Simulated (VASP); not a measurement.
# YAlCu with PBEsol + D3(BJ): from relaxation to properties, part 2 of 5

Aim: relax YAlCu with PBEsol + D3(BJ), compute its properties on that cell and hold them against experiment. The start is a computed cell from the Materials Project.

VASP 6.6.1; PBEsol with D3(BJ); plane waves and PAW (Y_sv, Al, Cu).

Still holding for the runs below: This run has no spin polarisation. Its electron count is odd, so without a moment it is a metal by construction.

So far: Starting point; Full relaxation (PBEsol + D3(BJ)).

## (2) Full relaxation (PBEsol + D3(BJ)) (continued)

Step by step (22 of 37):

```csv
step,energy less that of the first step (eV),largest force (eV/Å),pressure (GPa),volume (Å³)
1,0.0000,0.1644,-5.66,170.89
3,-0.2041,0.2411,-0.04,160.03
4,-0.2040,0.2424,0.20,159.82
6,-0.2158,0.0027,0.20,159.59
8,-0.2165,0.0102,-0.25,160.17
10,-0.2172,0.0033,-0.15,160.10
11,-0.2191,0.0221,-0.07,160.03
13,-0.2339,0.1953,0.54,159.44
15,-0.2347,0.1936,0.44,159.52
16,-0.2347,0.1944,0.45,159.51
18,-0.2351,0.1848,0.38,159.59
20,-0.2365,0.1669,0.39,159.77
22,-0.2394,0.0885,-0.37,160.57
23,-0.2401,0.0710,-0.21,160.43
25,-0.2411,0.0222,-0.04,160.01
27,-0.2411,0.0248,0.14,159.94
28,-0.2411,0.0236,0.10,159.97
30,-0.2412,0.0231,0.08,160.04
32,-0.2412,0.0242,-0.10,160.16
34,-0.2413,0.0179,-0.03,160.05
35,-0.2413,0.0195,-0.02,160.03
37,-0.2414,0.0018,0.00,159.96
```

```csv
"conventional cell, symmetrised",before,after,change
a (Å),7.020,7.018,-0.0 %
b (Å),7.020,7.018,-0.0 %
c (Å),4.004,3.750,-6.4 %
volume (Å³/atom),18.99,17.77,-6.4 %
```

The atoms that moved most (Å, as changes of fractional coordinates times the final cell):

```csv
atom,dx,dy,dz,length
Al5,0.024,0.042,0.000,0.048
Al6,-0.048,0.000,0.000,0.048
Al4,0.024,-0.042,0.000,0.048
Y2,-0.006,-0.010,0.000,0.012
Y3,0.012,0.000,0.000,0.012
Y1,-0.006,0.010,0.000,0.012
```

The relaxed structure:

```xyz
9
Lattice="7.0182 0.0000 0.0000 -3.5091 6.0779 0.0000 0.0000 0.0000 3.7500" Properties=species:S:1:pos:R:3 pbc="T T T"
Y    -1.4592    2.5273    1.8750
Y     2.0499    3.5506    1.8750
Y     2.9183    0.0000    1.8750
Al   -2.6686    4.6221    0.0000
Al    0.8405    1.4558    0.0000
Al    5.3372    0.0000    0.0000
Cu    0.0000    4.0519    0.0000
Cu    3.5091    2.0260    0.0000
Cu    0.0000    0.0000    1.8750
```

This step gave:

```
electrons                       : 75
bands                           : 46
irreducible k-points            : 20
symmetry operations             : 12
free energy (TOTEN)             : -53.7212 eV
energy at zero smearing         : -53.7292 eV
Fermi energy                    : 5.995 eV
pressure                        : 0.004389 GPa
metallic                        : yes
SCF cycles over all ionic steps : 298
```

It ends with a largest force of 0.002 eV/Å and a pressure of 0.00 GPa.

## (3) Second relaxation

A relaxation keeps the plane waves of the cell it began with, so it is repeated from the new cell, on a basis made for it.

File INCAR:

```
SYSTEM = YAlCu
PREC = Accurate
ENCUT = 400
EDIFF = 1E-06
NELM = 100
ISMEAR = 1
SIGMA = 0.2
LREAL = .FALSE.
ALGO = Normal
GGA = PS
IVDW = 12
NBANDS = 46
LASPH = .TRUE.
LORBIT = 11
LWAVE = .FALSE.
LCHARG = .FALSE.
KPAR = 8
IBRION = 2
NSW = 60
ISIF = 3
EDIFFG = -0.01
```

File POSCAR:

```
YAlCu
1.0
    7.0181532459      0.0000000000      0.0000000000
   -3.5090766229      6.0778989986      0.0000000000
    0.0000000000      0.0000000000      3.7499843392
Y Al Cu
3 3 3
Direct
    0.0000000000      0.4158252944      0.5000000000
    0.5841747056      0.5841747056      0.5000000000
    0.4158252944      0.0000000000      0.5000000000
    0.0000000000      0.7604793943      0.0000000000
    0.2395206057      0.2395206057      0.0000000000
    0.7604793943      0.0000000000      0.0000000000
    0.3333333300      0.6666666700      0.0000000000
    0.6666666700      0.3333333300      0.0000000000
    0.0000000000      0.0000000000      0.5000000000
```

File KPOINTS:

```
Automatic mesh
0
Gamma
5 5 7
0 0 0
```

PAW data sets: Y_sv, Al and Cu (PBE family, release 64).

On the command line:

```console
$ mpirun -np 8 vasp_std
```

What it wrote:

```text
[banner, memory and clock lines left out]
running    8 mpi-ranks, on    1 nodes
 distrk:  each k-point on    1 cores,    8 groups
 distr:  one band on    1 cores,    1 groups

 POSCAR found type information on POSCAR Y AlCu
 POSCAR found :  3 types and       9 ions
 [... a notice as in an earlier step ...]

 [... a notice as in an earlier step ...]

 LDA part: xc-table for (Slater+PW92), standard interpolation
 POSCAR, INCAR and KPOINTS ok, starting setup
 FFT: planning ... GRIDC
 FFT: planning ... GRID_SOFT
 FFT: planning ... GRID
 WAVECAR not read
 entering main loop
       N       E                     dE             d eps       ncg     rms          rms(c)
DAV:   1     0.625661736680E+03    0.62566E+03   -0.27111E+04  1840   0.153E+03
DAV:   2     0.160960173846E+02   -0.60957E+03   -0.59533E+03  1840   0.427E+02
DAV:   3    -0.501206212949E+02   -0.66217E+02   -0.62761E+02  2784   0.144E+02
DAV:   4    -0.570567069131E+02   -0.69361E+01   -0.68591E+01  3480   0.428E+01
DAV:   5    -0.573794592631E+02   -0.32275E+00   -0.32247E+00  3120   0.847E+00    0.722E+01
DAV:   6    -0.646089820680E+02   -0.72295E+01   -0.24014E+02  2394   0.243E+02    0.396E+01
DAV:   7    -0.498918490621E+02    0.14717E+02   -0.97222E+01  2562   0.104E+02    0.244E+01
DAV:   8    -0.509698075878E+02   -0.10780E+01   -0.94483E+00  3136   0.391E+01    0.150E+01
DAV:   9    -0.500143225700E+02    0.95549E+00   -0.31260E+00  2928   0.324E+01    0.810E+00
DAV:  10    -0.499080189980E+02    0.10630E+00   -0.45617E-01  2800   0.102E+01    0.518E+00
DAV:  11    -0.498124763157E+02    0.95543E-01   -0.28073E-01  2768   0.788E+00    0.264E+00
DAV:  12    -0.497976852387E+02    0.14791E-01   -0.91651E-02  3112   0.359E+00    0.592E-01
DAV:  13    -0.497938794858E+02    0.38058E-02   -0.35058E-02  2848   0.273E+00    0.162E-01
DAV:  14    -0.497940126673E+02   -0.13318E-03   -0.57689E-03  3146   0.830E-01    0.901E-02
DAV:  15    -0.497939791298E+02    0.33537E-04   -0.34846E-04  3058   0.299E-01    0.365E-02
DAV:  16    -0.497939814138E+02   -0.22840E-05   -0.94866E-05  2696   0.653E-02    0.369E-02
DAV:  17    -0.497939753915E+02    0.60223E-05   -0.79998E-06  2306   0.485E-02    0.317E-02
DAV:  18    -0.497939728886E+02    0.25029E-05   -0.13391E-05  2426   0.404E-02    0.322E-03
DAV:  19    -0.497939729004E+02   -0.11795E-07   -0.98850E-07  1268   0.140E-02
   1 F= -.53707205E+02 E0= -.53715163E+02  d E =-.537072E+02
 curvature:   0.00 expect dE= 0.000E+00 dE for cont linesearch  0.000E+00
 trial: gam= 0.00000 g(F)=  0.352E-06 g(S)=  0.430E-04 ort = 0.000E+00 (trialstep = 0.100E+01)
 search vector abs. value=  0.433E-04
 reached required accuracy - stopping structural energy minimisation
```

Wall time 17 s (8 MPI ranks of Intel Xeon 6975P-C (Granite Rapids), shared host); peak memory 2.5 GiB; 2.2 min of CPU time.

From OUTCAR (step 3):

```text
  LATTYP: Found a hexagonal cell.
 ALAT       =     7.0181532459
 C/A-ratio  =     0.5343263687

The static configuration has the point symmetry D_3h.

 Found     20 irreducible k-points:

   dimension x,y,z NGX =    48 NGY =   48 NGZ =   24
   dimension x,y,z NGXF=    96 NGYF=   96 NGZF=   48

   ENCUT  =  400.0 eV  29.40 Ry    5.42 a.u.  11.44 11.44  6.12*2*pi/ulx,y,z

   NELECT =      75.0000    total number of electrons

 E-fermi :   5.9954

 k-point     1 :       0.0000    0.0000    0.0000
  band No.  band energies     occupation
    ...
     30       3.0284      2.00000
     31       3.0850      2.00000
     32       3.0850      2.00000
     33       3.1800      2.00000
     34       3.1800      2.00000
     35       6.4175     -0.01101
     36       6.5769     -0.00031
     37       6.5769     -0.00031
     38       6.8320     -0.00000
     39       6.9523     -0.00000
    ...

 k-point     2 :       0.2000   -0.0000    0.0000
  band No.  band energies     occupation
    ...
     31       2.7636      2.00000
     32       3.1491      2.00000
     33       3.8432      2.00000
     34       4.1974      2.00000
     35       5.8204      2.01376
     36       6.3530     -0.02982
     37       6.4867     -0.00281
     38       6.6128     -0.00011
     39       6.8457     -0.00000
     40       7.1283     -0.00000
    ...

 Edisp (eV)   -3.91323

  Total       0.06071     0.06071     0.02533     0.00000     0.00000     0.00000
  in kB       0.60809     0.60809     0.25371     0.00000     0.00000     0.00000
  external pressure =        0.49 kB  Pullay stress =        0.00 kB

  energy-cutoff  :      400.00
  volume of cell :      159.96
      direct lattice vectors                 reciprocal lattice vectors
     7.018153246  0.000000000  0.000000000     0.142487627  0.082265270  0.000000000
    -3.509076623  6.077898999  0.000000000     0.000000000  0.164530539  0.000000000
     0.000000000  0.000000000  3.749984339     0.000000000  0.000000000  0.266667780

 POSITION                                       TOTAL-FORCE (eV/Angst)
 -----------------------------------------------------------------------------------
     -1.45916      2.52734      1.87499         0.000769     -0.001332      0.000000
      2.04991      3.55055      1.87499         0.000769      0.001332      0.000000
      2.91833      0.00000      1.87499        -0.001538      0.000000      0.000000
     -2.66858      4.62212      0.00000        -0.000131      0.000227     -0.000000
      0.84050      1.45578      0.00000        -0.000131     -0.000227      0.000000
      5.33716      0.00000      0.00000         0.000262      0.000000      0.000000
     -0.00000      4.05193      0.00000         0.000000     -0.000000      0.000000
      3.50908      2.02597      0.00000         0.000000      0.000000      0.000000
      0.00000      0.00000      1.87499         0.000000     -0.000000      0.000000
 -----------------------------------------------------------------------------------
    total drift:                               -0.000001     -0.000002     -0.000001

  FREE ENERGIE OF THE ION-ELECTRON SYSTEM (eV)
  ---------------------------------------------------
  free  energy   TOTEN  =       -53.7072045269 eV

  energy  without entropy=      -53.7310809676  energy(sigma->0) =      -53.71516334

 total charge
# of ion       s       p       d       f       tot
--------------------------------------------------
    1        2.234   6.425   1.075   0.038   9.770
    2        2.234   6.425   1.075   0.038   9.770
    3        2.234   6.425   1.075   0.038   9.770
    4        0.417   0.395   0.000   0.000   0.811
    5        0.417   0.395   0.000   0.000   0.811
    6        0.417   0.395   0.000   0.000   0.811
    7        0.563   0.409   9.093   0.000  10.066
    8        0.563   0.409   9.093   0.000  10.066
    9        0.541   0.497   9.104   0.000  10.141
--------------------------------------------------
tot          9.618  21.774  30.514   0.113  62.018

[... 3 parts as in an earlier step ...]

[... 7 further parts left out ...]
```

Little changed from the start: no atom moved by 0.005 Å and no cell edge by 0.1 %.

Numbers from this step:

| Quantity | Value |
| --- | --- |
| free energy (TOTEN) | -53.7072 eV |
| energy at zero smearing | -53.7152 eV |
| pressure | 0.04900 GPa |
| SCF cycles over all ionic steps | 19 |

It ends with a largest force of 0.002 eV/Å and a pressure of 0.05 GPa. The volume moved by under 0.01 %: the run met its threshold at the first step.

## (4) Single point with fields (PBEsol + D3(BJ))

The relaxed cell gets a fresh self-consistent run, on a basis set for its own volume, to fix the density and to check the remaining stress.

INCAR, as its differences from that of step 3:

```diff
@@ -15,7 +15,5 @@
 LWAVE = .FALSE.
-LCHARG = .FALSE.
-KPAR = 8
-IBRION = 2
-NSW = 60
-ISIF = 3
-EDIFFG = -0.01
+LCHARG = .TRUE.
+ISIF = 2
+LELF = .TRUE.
+LVHAR = .TRUE.
```

POSCAR is that of step 3.

KPOINTS is that of step 3.

On the command line:

```console
$ mpirun -np 8 vasp_std
```

What it wrote:

```text
[banner, memory and clock lines left out]
running    8 mpi-ranks, on    1 nodes
 distrk:  each k-point on    8 cores,    1 groups
 distr:  one band on    1 cores,    8 groups

 POSCAR found type information on POSCAR Y AlCu
 POSCAR found :  3 types and       9 ions
 [... a notice as in an earlier step ...]

 [... a notice as in an earlier step ...]

 LDA part: xc-table for (Slater+PW92), standard interpolation
|                                                                             |
|           W    W    AA    RRRRR   N    N  II  N    N   GGGG   !!!           |
|           W    W   A  A   R    R  NN   N  II  NN   N  G    G  !!!           |
|           W    W  A    A  R    R  N N  N  II  N N  N  G       !!!           |
|           W WW W  AAAAAA  RRRRR   N  N N  II  N  N N  G  GGG   !            |
|           WW  WW  A    A  R   R   N   NN  II  N   NN  G    G                |
|           W    W  A    A  R    R  N    N  II  N    N   GGGG   !!!           |
|                                                                             |
|     The number of bands has been changed from the values supplied in        |
|     The orbitals not found in the WAVECAR file will be initialized with     |
|     random numbers, which is usually adequate. For correlated               |
|     calculations, however, you should redo the groundstate calculation.     |
|     I found NBANDS = 46. Now, NBANDS = 48.                                  |
|                                                                             |

 POSCAR, INCAR and KPOINTS ok, starting setup
 FFT: planning ... GRIDC
 FFT: planning ... GRID_SOFT
 FFT: planning ... GRID
 WAVECAR not read
 entering main loop
       N       E                     dE             d eps       ncg     rms          rms(c)
DAV:   1     0.613761529678E+03    0.61376E+03   -0.26866E+04  1920   0.146E+03
DAV:   2     0.134559622561E+02   -0.60031E+03   -0.58230E+03  1944   0.409E+02
DAV:   3    -0.503131440073E+02   -0.63769E+02   -0.60080E+02  2848   0.137E+02
DAV:   4    -0.571056773455E+02   -0.67925E+01   -0.67211E+01  3632   0.390E+01
DAV:   5    -0.573811551258E+02   -0.27548E+00   -0.27533E+00  3208   0.770E+00    0.722E+01
DAV:   6    -0.647462250981E+02   -0.73651E+01   -0.21431E+02  2456   0.233E+02    0.388E+01
DAV:   7    -0.499525079002E+02    0.14794E+02   -0.91624E+01  2704   0.101E+02    0.250E+01
DAV:   8    -0.509921961144E+02   -0.10397E+01   -0.85820E+00  3304   0.396E+01    0.147E+01
DAV:   9    -0.500154062401E+02    0.97679E+00   -0.28938E+00  3088   0.315E+01    0.791E+00
DAV:  10    -0.499017622226E+02    0.11364E+00   -0.42741E-01  2968   0.934E+00    0.495E+00
DAV:  11    -0.498091251904E+02    0.92637E-01   -0.25831E-01  2936   0.751E+00    0.245E+00
DAV:  12    -0.497975666191E+02    0.11559E-01   -0.81091E-02  3304   0.323E+00    0.597E-01
DAV:  13    -0.497939355631E+02    0.36311E-02   -0.29610E-02  2864   0.254E+00    0.174E-01
DAV:  14    -0.497940071949E+02   -0.71632E-04   -0.53301E-03  3368   0.830E-01    0.868E-02
DAV:  15    -0.497939911771E+02    0.16018E-04   -0.39005E-04  3208   0.335E-01    0.520E-02
DAV:  16    -0.497939846421E+02    0.65350E-05   -0.10041E-04  2992   0.806E-02    0.403E-02
DAV:  17    -0.497939766242E+02    0.80179E-05   -0.10743E-05  2400   0.517E-02    0.325E-02
DAV:  18    -0.497939730582E+02    0.35660E-05   -0.11516E-05  2480   0.369E-02    0.602E-03
DAV:  19    -0.497939728315E+02    0.22667E-06   -0.17286E-06  1512   0.173E-02
   1 F= -.53707204E+02 E0= -.53715163E+02  d E =0.238762E-01
```

It took 14 s on 8 MPI ranks; peak memory 1.3 GiB.

From OUTCAR (step 4):

```text
The static configuration has the point symmetry D_3h.

 Found     20 irreducible k-points:

   k-points           NKPTS =     20   k-points in BZ     NKDIM =     20   number of bands    NBANDS=     48

   NELECT =      75.0000    total number of electrons

 E-fermi :   5.9954

 k-point     1 :       0.0000    0.0000    0.0000
  band No.  band energies     occupation
    ...
     30       3.0283      2.00000
     31       3.0849      2.00000
     32       3.0849      2.00000
     33       3.1799      2.00000
     34       3.1799      2.00000
     35       6.4175     -0.01101
     36       6.5769     -0.00031
     37       6.5769     -0.00031
     38       6.8320     -0.00000
     39       6.9523     -0.00000
    ...

 k-point     2 :       0.2000   -0.0000    0.0000
  band No.  band energies     occupation
    ...
     31       2.7635      2.00000
     32       3.1491      2.00000
     33       3.8432      2.00000
     34       4.1973      2.00000
     35       5.8204      2.01377
     36       6.3530     -0.02982
     37       6.4867     -0.00281
     38       6.6128     -0.00011
     39       6.8457     -0.00000
     40       7.1283     -0.00000
    ...

 Edisp (eV)   -3.91323

  Total       0.07079     0.07079     0.03524     0.00000    -0.00000     0.00000
  in kB       0.70901     0.70901     0.35301     0.00000    -0.00000     0.00000
  external pressure =        0.59 kB  Pullay stress =        0.00 kB

 POSITION                                       TOTAL-FORCE (eV/Angst)
 -----------------------------------------------------------------------------------
     -1.45916      2.52734      1.87499         0.000779     -0.001349      0.000000
      2.04991      3.55055      1.87499         0.000779      0.001349      0.000000
      2.91833      0.00000      1.87499        -0.001558      0.000000      0.000000
     -2.66858      4.62212      0.00000        -0.000144      0.000249     -0.000000
      0.84050      1.45578      0.00000        -0.000144     -0.000249      0.000000
      5.33716      0.00000      0.00000         0.000287      0.000000     -0.000000
     -0.00000      4.05193      0.00000        -0.000000      0.000000      0.000000
      3.50908      2.02597      0.00000        -0.000000      0.000000      0.000000
      0.00000      0.00000      1.87499         0.000000      0.000000      0.000000
 -----------------------------------------------------------------------------------
    total drift:                               -0.000001     -0.000002     -0.000001

  FREE ENERGIE OF THE ION-ELECTRON SYSTEM (eV)
  ---------------------------------------------------
  free  energy   TOTEN  =       -53.7072044579 eV

  energy  without entropy=      -53.7310806408  energy(sigma->0) =      -53.71516319

[... 9 parts as in an earlier step ...]

[... 4 further parts left out ...]
```

This step gave:

```yaml
scf_cycles: 19
bands: 48
pressure: 0.05903 GPa
```

Valence electrons inside each PAW sphere by angular momentum. Sphere charges, by row:

```csv
atom,s (e),p (e),d (e),f (e),tot (e)
Y1,2.234,6.425,1.075,0.038,9.77
Y2,2.234,6.425,1.075,0.038,9.77
Y3,2.234,6.425,1.075,0.038,9.77
Al4,0.417,0.395,0,0,0.811
Al5,0.417,0.395,0,0,0.811
Al6,0.417,0.395,0,0,0.811
Cu7,0.563,0.409,9.093,0,10.07
Cu8,0.563,0.409,9.093,0,10.07
Cu9,0.541,0.497,9.104,0,10.14
```

ELF in the ac plane at fractional y = 0.000, with atoms of Y and Al and Cu within 0.2 Å of it. It is the smooth field of the valence electrons, not physical close to the nuclei.

Values, 6 rows by 16 columns, each cell a mean:
```
0.37 0.46 0.55 0.52 0.32 0.15 0.11 0.13 0.26 0.51 0.54 0.24 0.16 0.35 0.50 0.41
0.20 0.27 0.39 0.33 0.15 0.33 0.50 0.47 0.27 0.19 0.41 0.55 0.61 0.59 0.38 0.23
0.02 0.13 0.27 0.22 0.29 0.67 0.72 0.72 0.64 0.22 0.20 0.48 0.55 0.35 0.19 0.04
0.06 0.16 0.29 0.24 0.24 0.62 0.71 0.70 0.56 0.18 0.24 0.51 0.58 0.42 0.22 0.09
0.26 0.34 0.45 0.40 0.16 0.20 0.31 0.29 0.18 0.27 0.48 0.50 0.52 0.59 0.47 0.30
0.39 0.47 0.56 0.55 0.39 0.20 0.13 0.17 0.35 0.58 0.54 0.16 0.05 0.21 0.45 0.42
```
Columns run along a (7.0 Å), rows up along c (3.7 Å). Atoms in or near the plane, at fractional coordinates: Y at (0.42, 0.50), Al at (0.76, 0.00), Cu at (0.00, 0.50).

Valence density in the ac plane at fractional y = 0.000, with atoms of Y and Al and Cu within 0.2 Å of it. It is the smooth field of the valence electrons, not physical close to the nuclei.

Ten steps, logarithmic in the rise over the least value, from '0' (0 e/Å³) to '9' (14 e/Å³), each cell a mean:
```
11111111111111101111
22111111211111111222
43211124442111112223
86321246664211111247
98421257775311111269
97421256775311111258
64211135553211111235
22211112322111111222
11111111111111111121
11111111111111000111
```
Columns run along a (7.0 Å), rows up along c (3.7 Å). Atoms in or near the plane, at fractional coordinates: Y at (0.42, 0.50), Al at (0.76, 0.00), Cu at (0.00, 0.50).

Electrostatic potential energy in the ac plane at fractional y = 0.000, with atoms of Y and Al and Cu within 0.2 Å of it. With pseudopotentials it is smooth inside the atoms' cores, unlike the true potential.

Ten even steps from '0' (-57 eV) to '9' (2 eV), each cell a mean:
```
99999999999985000589
99999998889998545899
68999987778899888987
24799876667899999963
02699866556799999841
13699876566899999852
46899877667899999975
89999988788998777899
99999999999997212799
99999999999985000489
```
Columns run along a (7.0 Å; values clipped at the 3rd and 97th percentile), rows up along c (3.7 Å). Atoms in or near the plane, at fractional coordinates: Y at (0.42, 0.50), Al at (0.76, 0.00), Cu at (0.00, 0.50).

In this run the pressure is 0.06 GPa, small enough to go on.

[end of part 2 of 5]

[Lines on the potential files, build, host, timing and source positions are cut from VASP's logs without a mark.]

[Logs are printed without paths, hosts, clocks, repeated set-up lines and the standing remarks that a program may print on its own settings, such as how far it seeks lower states.]

[Hosts, paths, dates, database ids (printed as entryN), source tags and the programs' standing remarks are cut or masked in the printed files.]

[A measured line is paired with the nearest computed mode of its activity, which favours agreement.]

[In band tables of VASP the shares of atoms and orbitals are scaled to a sum of 1 inside the atoms' spheres.]
